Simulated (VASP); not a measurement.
# SF6 (Im-3m) in VASP: notebook

The runs below take SF6 through relaxation of cell and atoms, single point, with PBEsol.

All numbers are computed with VASP 6.6.1; they aren't measurements. Logs are shortened: lines on timing, memory, paths and dates and some standing lists are left out, and cuts for length are marked.

### 1 The crystal as given

It takes space group Im-3m (No. 229, cubic). The conventional cell has a = 6.279 Å, b = 6.279 Å, c = 6.279 Å, α = 90.00°, β = 90.00°, γ = 90.00°. Around S (site symmetry m-3m) lie 6 F at 1.58 Å. F (site symmetry 4mm) has 1 S at 1.58 Å as nearest neighbours.

The cell comes from a database or a generator and needn't be the stable form of this composition.

### 2 Relaxation of cell and atoms, PBEsol

INCAR reads:

```
SYSTEM = SF6
PREC = Accurate ; ENCUT = 600
EDIFF = 1E-6 ; ISMEAR = 0
SIGMA = 0.02 ; LREAL = .False.
LASPH = .True. ; NELM = 100
ALGO = Normal ; ISIF = 3
LWAVE = .False. ; LCHARG = .False.
GGA = PS ; IBRION = 2
NSW = 100 ; EDIFFG = -0.005
```

KPOINTS reads:

```
Automatic mesh
0
Gamma
  6 6 6
  0 0 0
```

POSCAR reads:

```
SF6
1.0
   -3.1393228966      3.1393228966      3.1393228966
    3.1393228966     -3.1393228966      3.1393228966
    3.1393228966      3.1393228966     -3.1393228966
S F
1 6
Direct
    0.0000000000      0.0000000000      0.0000000000
    0.7480465766      0.7480465766      0.0000000000
    0.2519534234      0.2519534234      0.0000000000
    0.0000000000      0.2519534234      0.2519534234
    0.0000000000      0.7480465766      0.7480465766
    0.7480465766      0.0000000000      0.7480465766
    0.2519534234      0.0000000000      0.2519534234
```

Potentials or basis: VASP PAW PBE potentials, release 64 (S, F).

The run is started by

```sh
$ cat potpaw_PBE.64/S/POTCAR potpaw_PBE.64/F/POTCAR > POTCAR
$ mpirun -np 1 vasp_std > vasp.out
```

OUTCAR:

```text
SYSTEM = SF6
   PREC = Accurate
   ENCUT = 600
   EDIFF = 1E-6
   ISMEAR = 0
   LREAL = .False.
   LASPH = .True.
   NELM = 100
   ISIF = 3
   GGA = PS
   IBRION = 2
   NSW = 100
   EDIFFG = -0.005

 ion  position               nearest neighbor table
   1  0.000  0.000  0.000-   2 1.58   3 1.58   4 1.58   5 1.58   6 1.58   7 1.58
   2  0.748  0.748  0.000-   1 1.58
   3  0.252  0.252  0.000-   1 1.58
   4  0.000  0.252  0.252-   1 1.58
   5  0.000  0.748  0.748-   1 1.58
   6  0.748  0.000  0.748-   1 1.58
   7  0.252  0.000  0.252-   1 1.58

  LATTYP: Found a body centered cubic cell.
 ALAT       =     6.2786457932

  Lattice vectors:

 A1 = (  -3.1393228966,   3.1393228966,   3.1393228966)
 A2 = (   3.1393228966,  -3.1393228966,   3.1393228966)
 A3 = (   3.1393228966,   3.1393228966,  -3.1393228966)

Analysis of symmetry for initial positions (statically):
=====================================================================
 Subroutine PRICEL returns:
 Original cell was already a primitive cell.

 Routine SETGRP: Setting up the symmetry group for a
 body centered cubic supercell.

 Subroutine GETGRP returns: Found 48 space group operations
 (whereof 48 operations were pure point group operations)
 out of a pool of 48 trial point group operations.

The static configuration has the point symmetry O_h .

Analysis of symmetry for dynamics (positions and initial velocities):
=====================================================================
 Subroutine PRICEL returns:
 Original cell was already a primitive cell.

 Routine SETGRP: Setting up the symmetry group for a
 body centered cubic supercell.

 Subroutine GETGRP returns: Found 48 space group operations
 (whereof 48 operations were pure point group operations)
 out of a pool of 48 trial point group operations.

The dynamic configuration has the point symmetry O_h .

 Subroutine INISYM returns: Found 48 space group operations
 (whereof 48 operations are pure point group operations),
 and found     1 'primitive' translations

----------------------------------------------------------------------------------------

                                     Primitive cell

  volume of cell :     123.7565

  direct lattice vectors                    reciprocal lattice vectors
    -3.139322897  3.139322897  3.139322897     0.000000000  0.159270013  0.159270013
     3.139322897 -3.139322897  3.139322897     0.159270013  0.000000000  0.159270013
     3.139322897  3.139322897 -3.139322897     0.159270013  0.159270013  0.000000000

  length of vectors
     5.437466758  5.437466758  5.437466758     0.225241813  0.225241813  0.225241813

  position of ions in fractional coordinates (direct lattice)
     0.000000000  0.000000000  0.000000000
     0.748046577  0.748046577  0.000000000
     0.251953423  0.251953423  0.000000000
     0.000000000  0.251953423  0.251953423
     0.000000000  0.748046577  0.748046577
     0.748046577  0.000000000  0.748046577
     0.251953423  0.000000000  0.251953423

  ion indices of the primitive-cell ions
   primitive index   ion index
                 1           1
                 2           2
                 3           3
                 4           4
                 5           5
                 6           6
                 7           7

----------------------------------------------------------------------------------------

 KPOINTS: Automatic mesh

Automatic generation of k-mesh.
 Grid dimensions read from file:
 generate k-points for:    6    6    6

 Generating k-lattice:

  Cartesian coordinates                     Fractional coordinates (reciprocal lattice)
     0.000000000  0.026545002  0.026545002     0.166666667  0.000000000  0.000000000
     0.026545002  0.000000000  0.026545002     0.000000000  0.166666667  0.000000000
     0.026545002  0.026545002  0.000000000     0.000000000  0.000000000  0.166666667

  Length of vectors
     0.037540302  0.037540302  0.037540302

  Shift w.r.t. Gamma in fractional coordinates (k-lattice)
     0.000000000  0.000000000  0.000000000

 Subroutine IBZKPT returns following result:
 ===========================================

 Found     16 irreducible k-points:

 Following reciprocal coordinates:
            Coordinates               Weight
  0.000000  0.000000  0.000000      1.000000
  0.166667  0.000000  0.000000     12.000000
  0.333333  0.000000  0.000000     12.000000
  0.500000  0.000000  0.000000      6.000000
  0.166667  0.166667  0.000000     24.000000
  0.333333  0.166667 -0.000000     48.000000
[... 8 lines left out ...]
  0.500000  0.500000  0.333333     12.000000
  0.500000  0.500000  0.500000      1.000000
   k-points           NKPTS =     16   k-points in BZ     NKDIM =     16   number of bands    NBANDS=     28
   number of dos      NEDOS =    301   number of ions     NIONS =      7
   total plane-waves  NPLWV = 110592
   dimension x,y,z NGX =    48 NGY =   48 NGZ =   48
   dimension x,y,z NGXF=    96 NGYF=   96 NGZF=   96
   ions per type =               1   6
   NGX,Y,Z   is equivalent  to a cutoff of  14.68, 14.68, 14.68 a.u.
   NGXF,Y,Z  is equivalent  to a cutoff of  29.35, 29.35, 29.35 a.u.
 SYSTEM =  SF6
   PREC   = accura    normal or accurate (medium, high low for compatibility)
   ISTART =      0    job   : 0-new  1-cont  2-samecut
   ICHARG =      2    charge: 1-file 2-atom 10-const
   ISPIN  =      1    spin polarized calculation?
   LNONCOLLINEAR =      F non collinear calculations
   LSORBIT =      F    spin-orbit coupling
   LASPH  =      T    aspherical Exc in radial PAW
   ENCUT  =  600.0 eV  44.10 Ry    6.64 a.u.  10.86 10.86 10.86*2*pi/ulx,y,z
   NELM   =    100;   NELMIN=  2; NELMDL= -5     # of ELM steps
   EDIFF  = 0.1E-05   stopping-criterion for ELM
   LREAL  =      F    real-space projection
   EDIFFG = -.5E-02   stopping-criterion for IOM
   NSW    =    100    number of steps for IOM
   IBRION =      2    ionic relax: 0-MD 1-quasi-New 2-CG
   NFREE  =      1    steps in history (QN), initial steepest desc. (CG)
   ISIF   =      3    stress and relaxation
   ISYM   =      2    0-nonsym 1-usesym 2-fastsym
   POTIM  = 0.5000    time-step for ionic-motion
   TEBEG  =    0.0;   TEEND  =   0.0 temperature during run
   PSTRESS=    0.0 pullay stress
   NELECT =      48.0000    total number of electrons
   NUPDOWN=      -1.0000    fix difference up-down
   EMIN   =  10.00;   EMAX   =-10.00  energy-range for DOS
   EFERMI =   0.00;   METHOD = LEGACY
   ISMEAR =     0;   SIGMA  =   0.02  broadening in eV -4-tet -1-fermi 0-gaus
   EFERMI_NEDOS =   21; number of points for ismear=-14 and -15
   IALGO  =     38    algorithm
   IMIX   =      4    mixing-type and parameters
     AMIX     =   0.40;   BMIX     =  1.00
     AMIX_MAG =   1.60;   BMIX_MAG =  1.00
  volume/ion in A,a.u.               =      17.68       119.31
  Fermi-wavevector in a.u.,A,eV,Ry     =   1.193894  2.256133 19.393525  1.425384
  Thomas-Fermi vector in A             =   2.329898
   LORBIT       =      0    0 simple, 1 ext, 2 COOP (PROOUT), +10 PAW based schemes
   GGA     = PS    functional components
   LHFCALC =     F    Hartree Fock is set to
   AEXX    =    0.0000 exact exchange contribution
   IVDW    =     0    specifies the selected vdW correction
   LEPSILON=     F    determine dielectric tensor
   LRPA    =     F    only Hartree local field effects (RPA)
 conjugate gradient relaxation of ions
 non-spin polarized calculation
 Gauss-broadening in eV      SIGMA  =   0.02
  energy-cutoff  :      600.00
  volume of cell :      123.76
 maximum number of plane-waves:      4196
 NGX is ok and might be reduce to    48
   NGX = 21   NGY = 21   NGZ = 21

--------------------------------------- Ionic step        1  -------------------------------------------

 number of electron      47.9999998 magnetization

 Free energy of the ion-electron system (eV)
  ---------------------------------------------------
  ext. energy  EPLUGINS =         0.00000000
  ---------------------------------------------------
  free energy    TOTEN  =       -28.93699813 eV

  energy without entropy =      -28.93699813  energy(sigma->0) =      -28.93699813

------------------------ aborting loop because EDIFF is reached ----------------------------------------

  FORCE on cell =-STRESS in cart. coord.  units (eV):
  Direction    XX          YY          ZZ          XY          YZ          ZX
  --------------------------------------------------------------------------------------
  -------------------------------------------------------------------------------------
  Total        0.1841684      0.1841684      0.1841684      0.0000000      0.0000000      0.0000000
  in kB        2.3842823      2.3842823      2.3842823      0.0000000      0.0000000      0.0000000
  external PRESSURE =       2.3842823 kB  Pullay stress =       0.0000000 kB
[... 104 lines left out ...]
  FREE ENERGIE OF THE ION-ELECTRON SYSTEM (eV)
  ---------------------------------------------------
  free  energy   TOTEN  =       -28.9386589970 eV

  energy  without entropy=      -28.9386589970  energy(sigma->0) =      -28.93865900

[... ionic steps 4 to 17 ...]

--------------------------------------- Ionic step       18  -------------------------------------------

 number of electron      48.0000005 magnetization

------------------------ aborting loop because EDIFF is reached ----------------------------------------

  FORCE on cell =-STRESS in cart. coord.  units (eV):
  Direction    XX          YY          ZZ          XY          YZ          ZX
  --------------------------------------------------------------------------------------
  -------------------------------------------------------------------------------------
  Total       -0.0436993     -0.0436993     -0.0436993     -0.0000000      0.0000000     -0.0000000
  in kB       -0.6790152     -0.6790152     -0.6790152     -0.0000000      0.0000000     -0.0000000
  external PRESSURE =      -0.6790152 kB  Pullay stress =       0.0000000 kB
[... 67 lines left out ...]
  energy  without entropy=      -28.9783932384  energy(sigma->0) =      -28.97839324

--------------------------------------- Ionic step       20  -------------------------------------------

 number of electron      48.0000004 magnetization

 Free energy of the ion-electron system (eV)
  ---------------------------------------------------
  ext. energy  EPLUGINS =         0.00000000
  ---------------------------------------------------
  free energy    TOTEN  =       -28.97843306 eV

  energy without entropy =      -28.97843306  energy(sigma->0) =      -28.97843306

 E-fermi :  -4.0022     XC(G=0):  -7.9610

 val. band max:       -4.1993580190   @ k =   0.0000   0.0000   0.0000
 cond. band min:       1.8993191676   @ k =   0.0000   0.0000   0.0000
 fundamental gap:      6.0986771866
 Fermi energy:        -4.0022049656

 k-point     1 :       0.0000    0.0000    0.0000
  band No.  band energies     occupation
      1     -29.5670      2.00000
      2     -26.3151      2.00000
      3     -26.3151      2.00000
      4     -26.3151      2.00000
      5     -25.0437      2.00000
      6     -25.0437      2.00000
[... 519 lines left out ...]
  FREE ENERGIE OF THE ION-ELECTRON SYSTEM (eV)
  ---------------------------------------------------
  free  energy   TOTEN  =       -28.9784330647 eV

  energy  without entropy=      -28.9784330647  energy(sigma->0) =      -28.97843306

 reached required accuracy - stopping structural energy minimisation
```

Wall time 12 min (1 thread of Intel Xeon Platinum 8259CL at 2.50GHz (Skylake/Cascade Lake), shared host); peak memory 0.35 GiB.

What came out:

- Free energy: -28.9784 eV
- Relaxed volume: 14.78 Å³/atom
- Relaxed cell: a = 5.122 Å, b = 5.122 Å, c = 5.122 Å, α = 109.47°, β = 109.47°, γ = 109.47°
- Space group after relaxing (to 0.05 Å): Im-3m (No. 229)
- Energy gained by relaxing: 5.9 meV/atom
- Ionic steps: 20
- Pressure after relaxing: 0.0 GPa
- Largest force after relaxing: 0.004 eV/Å
- Band gap on the k mesh: 6.10 eV, direct

Forces on the atoms (eV/Å):
```
S    0.000  0.000  0.000
F    0.000  0.000  0.004
F    0.000  0.000 -0.004
F   -0.004  0.000  0.000
F    0.004  0.000  0.000
F    0.000  0.004  0.000
F    0.000 -0.004  0.000
```

Step by step:
```tsv
step	energy change (eV)	largest force (eV/Å)	pressure (GPa)	volume (Å³)
1	0.0000	0.1628	0.24	123.76
2	0.0021	0.1874	-1.19	124.23
3	-0.0017	0.0205	-0.32	123.94
4	-0.0029	0.0237	-0.33	123.45
5	-0.0067	0.0328	-0.28	121.99
6	-0.0141	0.0539	-0.18	119.10
7	-0.0271	0.1083	0.15	113.46
8	-0.0357	0.2641	1.31	102.72
9	-0.0360	0.2546	1.28	102.59
10	-0.0369	0.2273	1.17	102.21
11	-0.0381	0.1717	0.98	101.45
12	-0.0383	0.0640	0.58	99.96
13	-0.0386	0.1113	0.76	100.62
14	-0.0390	0.1024	0.69	100.79
15	-0.0400	0.0735	0.51	101.32
16	-0.0411	0.0172	0.16	102.37
17	-0.0406	0.0920	-0.50	104.50
18	-0.0414	0.0200	-0.07	103.11
19	-0.0414	0.0159	-0.06	103.19
20	-0.0414	0.0038	-0.01	103.43
```

Final structure:
```xyz
7
Lattice="-2.9571 2.9571 2.9571 2.9571 -2.9571 2.9571 2.9571 2.9571 -2.9571" Properties=species:S:1:pos:R:3 pbc="T T T"
S     0.0000    0.0000    0.0000
F     0.0000    0.0000    4.3291
F     0.0000    0.0000    1.5850
F     1.5850    0.0000    0.0000
F     4.3291    0.0000    0.0000
F     0.0000    4.3291    0.0000
F     0.0000    1.5850    0.0000
```

Caveat: the volume moved by over 15 % at a fixed basis, so the end points are rough; the PAW data sets were made with another functional, which shifts forces and pressure a little.

### 3 Single point, PBEsol

This run uses another cell than the first one, of 13.56 Å³/atom, 0.767 times its volume.

INCAR reads:

```
SYSTEM = SF6
PREC = Accurate
ENCUT = 520
EDIFF = 1E-6
ISMEAR = 0
SIGMA = 0.1
LREAL = .False.
LASPH = .True.
NELM = 100
ALGO = Normal
ISIF = 2
LWAVE = .False.
LCHARG = .False.
GGA = PS
NBANDS = 33
```

KPOINTS reads:

```
Automatic mesh
0
Gamma
  4 4 4
  0 0 0
```

POSCAR reads:

```
SF6
1.0
   -2.8735047362      2.8735047362      2.8735047362
    2.8735047362     -2.8735047362      2.8735047362
    2.8735047362      2.8735047362     -2.8735047362
S F
1 6
Direct
    0.0000000000      0.0000000000      0.0000000000
    0.7256272100      0.7256272100      0.0000000000
    0.2743727900      0.2743727900      0.0000000000
    0.0000000000      0.2743727900      0.2743727900
    0.0000000000      0.7256272100      0.7256272100
    0.7256272100      0.0000000000      0.7256272100
    0.2743727900      0.0000000000      0.2743727900
```

Potentials or basis: VASP PAW PBE potentials, release 64 (S, F).

The run is started by

```sh
$ cat potpaw_PBE.64/S/POTCAR potpaw_PBE.64/F/POTCAR > POTCAR
$ mpirun -np 1 vasp_std > vasp.out
```

Wall time 29 s (1 thread of Intel Xeon Platinum 8259CL at 2.50GHz (Skylake/Cascade Lake), shared host); peak memory 0.23 GiB.

Results (log left out):

```
Free energy            : -28.8367 eV
Pressure               : 2.2 GPa
Largest force          : 0.263 eV/Å
Band gap on the k mesh : 6.23 eV, direct
```

Forces on the atoms (eV/Å):
```
S    0.000  0.000  0.000
F    0.000  0.000 -0.263
F    0.000  0.000  0.263
F    0.263  0.000  0.000
F   -0.263  0.000  0.000
F    0.000 -0.263  0.000
F    0.000  0.263  0.000
```

Levels at points of the mesh, in eV from the valence-band top:
```
           k point  band 22  band 23  band 24  band 25  band 26  band 27
(0.00, 0.00, 0.00)     0.00     0.00     0.00     6.23    10.67    12.04
(0.50, 0.00, 0.00)    -0.19    -0.12    -0.10     7.21    11.04    11.25
(0.50, 0.50, 0.50)    -0.06    -0.06    -0.06     6.75    11.93    11.93
```

Caveat: the PAW data sets were made with another functional, which shifts forces and pressure a little. A k mesh can miss the band edges.
